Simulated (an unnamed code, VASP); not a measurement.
## Al2O3 (amorphous Al2O3): VASP beside the unnamed code

Aim: how closely do two programs agree when they are given the same cell, functional and k mesh? Of the first pair: The structure shown is the start of the unnamed-code relaxation below; VASP solves that cell, so the two are compared at the walk's first step.

Method: plane waves, with VASP 6.6.1 beside it; revPBE, in the unnamed code.

## 1. Set-up

The cell holds 155 atoms: 62 Al and 93 O. Cell: a = 12.154 Å, b = 11.961 Å, c = 12.063 Å, α = 91.0°, β = 90.5°, γ = 89.2°. As first built, before any earlier steps moved the atoms or strained the cell (in the runner's words): 155 atoms (62 Al, 93 O) placed at random at 3 g/cm^3, melted at 5000 K for 10 ps at fixed volume with the Morse and Coulomb pair potential with partial charges (Pedone, Malavasi, Menziani, Cormack and Segre, J. Phys. Chem. B 110, 11780 (2006)). Quenched from 5000 K to 300 K at 20 K/ps and fixed volume, held 5 ps, then minimised at fixed cell.

## 2. The unnamed code: relaxation, revPBE

The unnamed code runs on its default PAW (the set named soft_2) files.

The two programs are compared at the cell with which this relaxation starts, whose forces are those of its first step.

The input, input.yaml:

```yaml
crystal:
  lattice:
    - [12.1533, 0.08286, -0.05402]
    - [0.08286, 11.96025, -0.10459]
    - [-0.05402, -0.10459, 12.06212]
  atoms:
    - { symbol: Al, position: [0.59463, 0.04543, 0.40154] }
    - { symbol: Al, position: [0.36982, 0.99441, 0.24455] }
    - { symbol: Al, position: [0.98504, 0.89032, 0.69717] }
    - { symbol: Al, position: [0.05079, 0.66628, 0.56601] }
    - { symbol: Al, position: [0.35177, 0.23589, 0.17186] }
    - { symbol: Al, position: [0.28283, 0.59802, 0.30267] }
    - { symbol: Al, position: [0.24738, 0.89686, 0.69384] }
    - { symbol: Al, position: [0.10273, 0.60376, 0.09581] }
    - { symbol: Al, position: [0.56794, 0.29343, 0.16577] }
    - { symbol: Al, position: [0.78072, 0.87542, 0.3528] }
    - { symbol: Al, position: [0.46328, 0.6747, 0.96205] }
    - { symbol: Al, position: [0.00594, 0.93444, 0.33497] }
    - { symbol: Al, position: [0.83692, 0.12029, 0.75258] }
    - { symbol: Al, position: [0.21845, 0.85594, 0.33733] }
    - { symbol: Al, position: [0.8081, 0.48252, 0.84897] }
    - { symbol: Al, position: [0.22372, 0.64285, 0.70738] }
    - { symbol: Al, position: [0.98925, 0.6828, 0.32459] }
    - { symbol: Al, position: [0.22775, 0.10632, 0.38887] }
    - { symbol: Al, position: [0.29041, 0.44849, 0.4889] }
    - { symbol: Al, position: [0.86208, 0.52499, 0.19491] }
    - { symbol: Al, position: [0.92853, 0.05383, 0.10239] }
    - { symbol: Al, position: [0.63639, 0.1732, 0.58762] }
    - { symbol: Al, position: [0.69269, 0.97469, 0.9429] }
    - { symbol: Al, position: [0.4847, 0.58947, 0.71759] }
    - { symbol: Al, position: [0.10282, 0.11727, 0.73695] }
    - { symbol: Al, position: [0.73981, 0.36384, 0.62711] }
    - { symbol: Al, position: [0.58088, 0.82411, 0.52973] }
    - { symbol: Al, position: [0.08067, 0.53399, 0.8798] }
    - { symbol: Al, position: [0.89022, 0.71264, 0.8769] }
    - { symbol: Al, position: [0.40737, 0.48343, 0.11635] }
[... 119 atom lines left out ...]
    - { symbol: O, position: [0.2615, 0.88408, 0.20153] }
    - { symbol: O, position: [0.19535, 0.12429, 0.84961] }
    - { symbol: O, position: [0.28012, 0.34431, 0.91166] }
    - { symbol: O, position: [0.14797, 0.24201, 0.41221] }
    - { symbol: O, position: [0.98369, 0.82378, 0.8331] }
    - { symbol: O, position: [0.28711, 0.85484, 0.55965] }
kpoints:
  mp_grid: { grid: [1, 1, 1] }
hamiltonian:
  xc: revpbe
scf:
  occupations: { method: gaussian, width: 0.05 }
output:
  forces: true
  eigenvalues: true
  stress: true
relax:
  f_tol: 0.05
  max_steps: 70
```

The run is started by

```bash
> dft run input.yaml --threads 4 --pin off --max-ram 8192MiB --backend cpu --events-out ev --progress --plain --runs-dir out
```

Numbers of over 12 decimals in the logs are rounded to 6 here.

The log of the run:

```text
Warning: output.stress: scf.convergence.dr2_threshold = 1e-7 eV (the SCF's general default) is looser than the 1.08e-8 eV advised for a printed stress (1e-10 eV for each atom of the cell: 155, of which 108 are counted). What an SCF threshold leaves in a stress goes as its square root, and in the free energy as the threshold itself, and one threshold admits the most on a small cell: [figures from the program's tests c [...]
Engine: dft, x86_64-unknown-linux-gnu
Pseudopotentials: kind: paw
Pseudopotential: Al, paw, valence charge 3, recommended cutoff 420 eV (normal), Al.paw
Pseudopotential: O, paw, valence charge 6, recommended cutoff 420 eV (normal), O.paw
Functional definition: revPBE
  parameter kappa = 1.245
  parameter beta = 0.066725
  exchange = pbe_x(kappa = kappa, mu = beta*pi^2/3)
  correlation = pbe_c(beta = beta)
Crystal: 155 atoms, lattice volume = 1753.058 Å³
Basis set: ecut = 420 eV, 34255 PW (Γ), exchange–correlation on 180×160×162 points (8 copies of the dense FFT grid, shifted against one another)
Bands: 527, of which v1, the nominal top of the filled ones, is band 372 counted from 1 (371 counted from 0)
Symmetry: 1 space group operations
Space group: P1 (ITA 1), of the structure as read, at distance tolerance 1.2e-4 Å
k-points: 1
Non-local potential: Al, projectors of the file, l = 0: 2, l = 1: 2, l = 2: 1
Non-local potential: O, projectors of the file, l = 0: 2, l = 1: 2, l = 2: 1
PAW form: soft (Blöchl's): semilocal exchange-correlation on the pseudo side does not see the compensation charge
PAW frozen core: Al, regenerated for the run's functional, and the local potential with it (the file was generated under x = pbe(κ = 0.804, μ = 0.219515), c = pbe(β = 0.066725))
PAW frozen core: O, regenerated for the run's functional, and the local potential with it (the file was generated under x = pbe(κ = 0.804, μ = 0.219515), c = pbe(β = 0.066725))
PAW one-centre angular grid: Al, 110 points (default); XC on 64 Gauss nodes
PAW one-centre angular grid: O, 110 points (default); XC on 64 Gauss nodes
Initial density: superposition of atomic densities (neutral atoms: chi_scale 0, normalization atom), corrected by the library's trained network
Initial wavefunctions: pseudopotential atomic-orbital guess
Functional: x = revpbe(κ = 1.245, μ = 0.219515), c = pbe(β = 0.066725)
SCF iter   1: F=—  HF=-86554.694079 eV  |F-HF|=—  |Δ(HF+E_count)|=         —  Δρ=4.16e-3  dr2=4.19e-1  ethr=1.77e-3  ⟨swp⟩=6.0  Hψ=2371  notcnv=0  defer=65
preconditioner: auto → Resta (q_TF=auto, 2.365 Å⁻¹)  ε∞=3.4  [insulator: Δε(μ)=3.636 eV  Ē_g=15.749 eV  σ=0.050 eV  W_gap=1.00  n_scr=392 (ndim 8)  ℏωp=24.2 eV  f_vac=0.043  D(μ)=0.00/eV (n_scr^D=0)  ε∞_Penn≈3.4]
SCF iter   2: F=—  HF=-86554.624836 eV  |F-HF|=—  |Δ(HF+E_count)|=   6.92e-2  Δρ=2.06e-3  dr2=6.42e-2  ethr=5.63e-5  ⟨swp⟩=2.0  Hψ=895  notcnv=0  defer=148
SCF iter   3: F=—  HF=-86554.626992 eV  |F-HF|=—  |Δ(HF+E_count)|=   2.16e-3  Δρ=8.34e-4  dr2=1.99e-2  ethr=8.63e-6  ⟨swp⟩=3.0  Hψ=676  notcnv=0  defer=148
SCF iter   4: F=—  HF=-86554.631594 eV  |F-HF|=—  |Δ(HF+E_count)|=   4.60e-3  Δρ=2.51e-4  dr2=1.15e-3  ethr=2.67e-6  ⟨swp⟩=2.0  Hψ=657  notcnv=0  defer=148
SCF iter   5: F=—  HF=-86554.632415 eV  |F-HF|=—  |Δ(HF+E_count)|=   8.21e-4  Δρ=1.91e-4  dr2=5.23e-4  ethr=1.55e-7  ⟨swp⟩=2.0  Hψ=825  notcnv=0  defer=148
SCF iter   6: F=—  HF=-86554.632521 eV  |F-HF|=—  |Δ(HF+E_count)|=   1.06e-4  Δρ=2.99e-5  dr2=2.07e-5  ethr=7.03e-8  ⟨swp⟩=2.0  Hψ=671  notcnv=0  defer=148
SCF iter   7: F=-86554.632565 eV  HF=-86554.632566 eV  |F-HF|=1.17e-6  |Δ(HF+E_count)|=   4.56e-5  Δρ=2.21e-5  dr2=6.84e-6  ethr=2.78e-9  ⟨swp⟩=14.0  Hψ=2806  notcnv=0
SCF 1 converged in 7 iterations: F = -86554.632565 eV  dr2 = 6.84e-6
  greatest PAW one-centre occupation: 0.866 electrons in one spin orbital (limit 2), on the O atom at site 121 (counted from 0), in its partial waves of l = 0
[...]
- { symbol: Al, position: [0.638610, 0.514868, 0.050205] }
    - { symbol: Al, position: [0.031553, 0.263687, 0.503305] }
    - { symbol: Al, position: [0.123188, 0.358875, 0.323605] }
    - { symbol: Al, position: [0.169003, 0.079649, 0.993221] }
    - { symbol: Al, position: [0.639349, 0.790252, 0.801497] }
    - { symbol: Al, position: [0.485674, 0.307578, 0.414282] }
    - { symbol: Al, position: [0.789404, 0.276491, 0.167075] }
    - { symbol: Al, position: [0.704154, 0.251187, 0.914327] }
    - { symbol: Al, position: [0.296637, 0.873938, 0.064601] }
    - { symbol: Al, position: [0.908085, 0.466847, 0.462396] }
    - { symbol: Al, position: [0.279181, 0.251061, 0.598558] }
    - { symbol: Al, position: [0.974956, 0.298466, 0.866403] }
    - { symbol: Al, position: [0.854554, 0.048708, 0.525324] }
    - { symbol: Al, position: [0.852598, 0.852577, 0.109195] }
    - { symbol: O, position: [0.546236, 0.429792, 0.114585] }
    - { symbol: O, position: [0.947359, 0.151206, 0.507613] }
    - { symbol: O, position: [0.178583, 0.924181, 0.977049] }
    - { symbol: O, position: [0.358494, 0.249853, 0.729010] }
    - { symbol: O, position: [0.215840, 0.470858, 0.357326] }
    - { symbol: O, position: [0.457408, 0.297931, 0.270657] }
    - { symbol: O, position: [0.597724, 0.943132, 0.818694] }
    - { symbol: O, position: [0.372803, 0.973193, 0.697932] }
    - { symbol: O, position: [0.119024, 0.315397, 0.184720] }
    - { symbol: O, position: [0.889378, 0.171493, 0.177877] }
    - { symbol: O, position: [0.065951, 0.588214, 0.695656] }
    - { symbol: O, position: [0.474042, 0.205916, 0.089725] }
    - { symbol: O, position: [0.309148, 0.379937, 0.130939] }
    - { symbol: O, position: [0.874912, 0.996949, 0.671933] }
    - { symbol: O, position: [0.402075, 0.541293, 0.979211] }
    - { symbol: O, position: [0.380090, 0.993248, 0.087376] }
    - { symbol: O, position: [0.286739, 0.729029, 0.374286] }
    - { symbol: O, position: [0.445388, 0.456524, 0.762602] }
    - { symbol: O, position: [0.329551, 0.962340, 0.383207] }
    - { symbol: O, position: [0.132241, 0.221970, 0.632709] }
    - { symbol: O, position: [0.928729, 0.564852, 0.881396] }
    - { symbol: O, position: [0.772463, 0.484211, 0.706534] }
    - { symbol: O, position: [0.091573, 0.686243, 0.966278] }
    - { symbol: O, position: [0.721053, 0.822114, 0.162955] }
[...]
- { symbol: O, position: [0.605388, 0.00679916, 0.054878] }
    - { symbol: O, position: [0.297921, 0.133268, 0.261312] }
    - { symbol: O, position: [0.258107, 0.886636, 0.202969] }
    - { symbol: O, position: [0.189487, 0.124386, 0.849843] }
    - { symbol: O, position: [0.279843, 0.346035, 0.911689] }
    - { symbol: O, position: [0.155993, 0.242853, 0.413824] }
    - { symbol: O, position: [0.981503, 0.828521, 0.832707] }
    - { symbol: O, position: [0.283726, 0.856581, 0.555260] }
```

It took 1.7 min on 4 threads of AMD EPYC 9R45 (Zen 5), shared host; peak memory 2.7 GiB.

## 3. VASP: single point, revPBE, start cell, pair 1

The same cell, functional, mesh and smearing now go to VASP, with its own data sets.

Lines of VASP's logs that name or quote its potential files are left out.

The input, INCAR:

```
SYSTEM = Al2O3
PREC = Accurate
ENCUT = 520
EDIFF = 1E-06
NELM = 120
ISMEAR = 0
SIGMA = 0.05
LREAL = Auto
ALGO = Normal
GGA = RE
NBANDS = 480
LORBIT = 11
LWAVE = .FALSE.
LCHARG = .FALSE.
ISIF = 2
LASPH = .TRUE.
GGA_COMPAT = .FALSE.
EFERMI = MIDGAP
```

The input, POSCAR:

```
Al2O3
1.0
   12.1533000000      0.0828600000     -0.0540200000
    0.0828600000     11.9602500000     -0.1045900000
   -0.0540200000     -0.1045900000     12.0621200000
Al O
62 93
Direct
    0.5946308637      0.0454276779      0.4015441100
    0.3698183580      0.9944135168      0.2445493244
    0.9850401790      0.8903239005      0.6971685613
    0.0507901568      0.6662813020      0.5660141041
    0.3517676492      0.2358919908      0.1718582166
    0.2828284129      0.5980160068      0.3026685927
    0.2473786825      0.8968600819      0.6938387276
    0.1027332740      0.6037589939      0.0958120799
    0.5679396996      0.2934285387      0.1657726663
    0.7807197441      0.8754172424      0.3528015283
    0.4632786781      0.6746960808      0.9620525063
    0.0059380877      0.9344405452      0.3349704623
    0.8369239048      0.1202871733      0.7525784410
    0.2184508940      0.8559420229      0.3373307257
    0.8080998669      0.4825179225      0.8489734893
    0.2237208161      0.6428500683      0.7073815455
    0.9892504458      0.6828017527      0.3245908302
    0.2277486188      0.1063189223      0.3888721781
    0.2904107101      0.4484915314      0.4889020932
    0.8620809411      0.5249935454      0.1949142180
    0.9285273388      0.0538259328      0.1023939988
    0.6363861312      0.1732010439      0.5876158317
    0.6926902731      0.9746887815      0.9428990781
    0.4847013373      0.5894684648      0.7175882907
    0.1028192644      0.1172683133      0.7369533208
    0.7398096882      0.3638376430      0.6271135006
    0.5808817532      0.8241109218      0.5297305112
    0.0806678285      0.5339883154      0.8797962144
    0.8902208111      0.7126398575      0.8768959960
    0.4073731908      0.4834275583      0.1163533432
[... 119 atom lines left out ...]
    0.2615036159      0.8840793418      0.2015310977
    0.1953540871      0.1242928267      0.8496062727
    0.2801229516      0.3443104832      0.9116592834
    0.1479692652      0.2420059883      0.4122081944
    0.9836872108      0.8237809414      0.8331038020
    0.2871071836      0.8548436427      0.5596460346
```

The input, KPOINTS:

```
Automatic mesh
0
Gamma
1 1 1
0 0 0
```

Potentials, in the order of the species: Al and O (PBE family, release 64).

The run is started by

```bash
> export OMP_NUM_THREADS=4
> mpirun -np 1 vasp_gam
```

The log of the run:

```text
[banner, memory and clock lines left out]
running    1 mpi-ranks, on    1 nodes
[...]
Offloading initialized ...    1 GPUs detected
[...]
|                                                                             |
|               ----> ADVICE to this user running VASP <----                  |
|                                                                             |
|     You enforced a specific xc type in the INCAR file but a different       |
|     [... a line on the potential file left out ...]
|     I HOPE YOU KNOW WHAT YOU ARE DOING!                                     |
|                                                                             |

 LDA part: xc-table for (Slater+PW92), standard interpolation
 POSCAR, INCAR and KPOINTS ok, starting setup
[...]
entering main loop
       N       E                     dE             d eps       ncg     rms          rms(c)
DAV:   1     0.648667563587E+04    0.64867E+04   -0.43384E+05   968   0.152E+03
DAV:   2    -0.673206348564E+03   -0.71599E+04   -0.69258E+04  1192   0.364E+02
DAV:   3    -0.124780140737E+04   -0.57460E+03   -0.57044E+03  1136   0.108E+02
DAV:   4    -0.125847297222E+04   -0.10672E+02   -0.10629E+02  1136   0.163E+01
[...]
DAV:  17    -0.109370810293E+04    0.23384E-05   -0.69475E-05  1144   0.167E-02    0.181E-02
DAV:  18    -0.109370809872E+04    0.42128E-05   -0.13667E-05  1112   0.851E-03    0.892E-03
DAV:  19    -0.109370809907E+04   -0.34911E-06   -0.52303E-06  1040   0.414E-03
   1 F= -.10937081E+04 E0= -.10937081E+04  d E =0.000000E+00
```

From OUTCAR (step 3):

```text
  FREE ENERGIE OF THE ION-ELECTRON SYSTEM (eV)
  ---------------------------------------------------
  free  energy   TOTEN  =     -1093.7080990671 eV

  energy  without entropy=    -1093.7080990671  energy(sigma->0) =    -1093.70809907

[... 2 further parts left out ...]
[key lines of the parts left out:]
E-fermi :   5.6525
```

The run ends at a pressure of 4.93 GPa, with forces up to 0.31 eV/Å.

## 4. Differences

Known differences besides the potentials themselves: the cutoff is 420 eV in the unnamed code and 520 eV in VASP (PREC = Accurate, projectors in real space); the unnamed code makes its cores anew for this functional, VASP keeps those of its PBE data sets. Total energies have different zeros and are not compared.

Forces on 10 of the 155 atoms, those with the largest forces and the largest differences (eV/Å; atoms numbered as in POSCAR):

```
atom         unnamed x, y, z            VASP x, y, z
Al16   -0.097, -0.035, 0.038   -0.089, -0.015, 0.064
Al37   0.041, -0.128, -0.035   0.023, -0.155, -0.025
Al49   -0.083, -0.122, 0.105   -0.103, -0.110, 0.129
 O73    -0.178, 0.136, 0.218    -0.173, 0.134, 0.204
 O86    -0.170, 0.002, 0.255    -0.181, 0.011, 0.251
 O94   -0.094, 0.113, -0.252   -0.106, 0.124, -0.254
 O99    -0.255, 0.162, 0.012    -0.240, 0.174, 0.002
O100    0.154, 0.266, -0.087    0.134, 0.254, -0.085
O133  -0.214, -0.120, -0.192  -0.208, -0.113, -0.187
O147   -0.186, 0.189, -0.152   -0.181, 0.177, -0.133
```

The forces differ by 9.3 meV/Å r.m.s., which is 10.0 % of the r.m.s. force of 0.093 eV/Å (both taken over all components).

## 5. The unnamed code: relaxation, revPBE

This run makes the geometry at which the two programs are then compared.

The structure compared here is the end of the unnamed-code relaxation.

This is the run of step 2 again, met here at its other cell.

## 6. VASP: single point, revPBE, relaxed atoms in a fixed cell, pair 2

The same cell, functional, mesh and smearing now go to VASP, with its own data sets.

INCAR, as its differences from that of step 3:

```diff
@@ -2,3 +2,3 @@
 PREC = Accurate
-ENCUT = 520
+ENCUT = 600
 EDIFF = 1E-06
```

The input, POSCAR:

```
Al2O3
1.0
   12.1533000000      0.0828600000     -0.0540200000
    0.0828600000     11.9602500000     -0.1045900000
   -0.0540200000     -0.1045900000     12.0621200000
Al O
62 93
Direct
    0.5967000000      0.0474000000      0.3988400000
    0.3721200000      0.9940800000      0.2431400000
    0.9829100000      0.8920400000      0.6943500000
    0.0509600000      0.6662500000      0.5658000000
    0.3498400000      0.2365600000      0.1707400000
    0.2833500000      0.6006600000      0.3004800000
    0.2448200000      0.8999000000      0.6902600000
    0.1034400000      0.6057500000      0.0944200000
    0.5674700000      0.2909000000      0.1665900000
    0.7837700000      0.8736200000      0.3510100000
    0.4609000000      0.6781800000      0.9611600000
    0.0091100000      0.9301400000      0.3410300000
    0.8348200000      0.1196400000      0.7527500000
    0.2210600000      0.8586700000      0.3421500000
    0.8065500000      0.4853900000      0.8489700000
    0.2246500000      0.6452900000      0.7073000000
    0.9936500000      0.6786700000      0.3235000000
    0.2302300000      0.1072500000      0.3909900000
    0.2873400000      0.4525100000      0.4881400000
    0.8661500000      0.5150300000      0.1899900000
    0.9273900000      0.0453300000      0.1126800000
    0.6340900000      0.1744200000      0.5859800000
    0.6963000000      0.9727400000      0.9416100000
    0.4868200000      0.5913400000      0.7153000000
    0.0995600000      0.1224700000      0.7312500000
    0.7373900000      0.3635800000      0.6284000000
    0.5840100000      0.8248200000      0.5274400000
    0.0818500000      0.5371200000      0.8783000000
    0.8928100000      0.7124300000      0.8758500000
    0.4065600000      0.4836300000      0.1165100000
[... 119 atom lines left out ...]
    0.2581100000      0.8866400000      0.2029700000
    0.1894900000      0.1243900000      0.8498400000
    0.2798400000      0.3460400000      0.9116900000
    0.1559900000      0.2428500000      0.4138200000
    0.9815000000      0.8285200000      0.8327100000
    0.2837300000      0.8565800000      0.5552600000
```

KPOINTS is that of step 3.

The log of the run:

```text
[banner, memory and clock lines left out]
running    1 mpi-ranks, on    1 nodes
[...]
Offloading initialized ...    1 GPUs detected
[...]
[... a notice as in an earlier step ...]

 LDA part: xc-table for (Slater+PW92), standard interpolation
 POSCAR, INCAR and KPOINTS ok, starting setup
[...]
entering main loop
       N       E                     dE             d eps       ncg     rms          rms(c)
DAV:   1     0.692450678230E+04    0.69245E+04   -0.46968E+05   968   0.171E+03
DAV:   2    -0.619948317494E+03   -0.75445E+04   -0.72786E+04  1192   0.379E+02
DAV:   3    -0.124434735037E+04   -0.62440E+03   -0.61998E+03  1128   0.114E+02
DAV:   4    -0.125622246914E+04   -0.11875E+02   -0.11829E+02  1120   0.172E+01
[...]
DAV:  17    -0.109442141683E+04    0.50684E-05   -0.97562E-05  1136   0.206E-02    0.126E-02
DAV:  18    -0.109442141774E+04   -0.91220E-06   -0.18068E-05  1112   0.738E-03    0.848E-03
DAV:  19    -0.109442141831E+04   -0.56891E-06   -0.85865E-06  1016   0.502E-03
   1 F= -.10944214E+04 E0= -.10944214E+04  d E =0.000000E+00
```

OUTCAR, selected parts (step 6):

```text
  FREE ENERGIE OF THE ION-ELECTRON SYSTEM (eV)
  ---------------------------------------------------
  free  energy   TOTEN  =     -1094.4214183097 eV

  energy  without entropy=    -1094.4214183097  energy(sigma->0) =    -1094.42141831
```

The run ends at a pressure of 2.54 GPa, with forces up to 0.039 eV/Å.

## 7. Comparison

What differs besides the data sets and the points named for the pairs above, as far as they apply: the cutoff is 420 eV in the unnamed code and 600 eV in VASP (PREC = Accurate, projectors in real space). Total energies have different zeros and are not compared.

The two programs side by side:

```
              quantity  unnamed  VASP  difference
        pressure (GPa)    3.21   2.54       +0.67
gap on the k mesh (eV)   3.487  3.478      +0.010
```

The largest component of a force difference here is 36 meV/Å. A gap on the mesh is an upper bound, since the band edges may lie between its points.

## 8. Summary of results

* r.m.s. force difference (single point, revPBE, start cell, pair 1): 9.3 meV/Å
* difference in gap on the k mesh (single point, revPBE, relaxed atoms in a fixed cell, pair 2): 0.0096 eV
* r.m.s. force difference (single point, revPBE, relaxed atoms in a fixed cell, pair 2): 9.4 meV/Å
* difference in pressure (single point, revPBE, relaxed atoms in a fixed cell, pair 2): 0.67 GPa

In words: The r.m.s. force difference is 9.4 meV/Å (single point, revPBE, relaxed atoms in a fixed cell, pair 2), within the 12 meV/Å picked in this series as the mark of a large difference. Such differences can come from data sets, numerical settings and the points named under the comparisons, not from the functional's error against experiment.

[Lines on the potential files, build, host, timing and source positions are cut from VASP's logs without a mark.]

[Logs are printed without paths, hosts, clocks, repeated set-up lines and the standing remarks that a program may print on its own settings, such as how far it seeks lower states.]

[Hosts, paths, dates, database ids (printed as entryN), source tags and the programs' standing remarks are cut or masked in the printed files.]

[VASP runs that did not converge can be left out without a line of their own.]
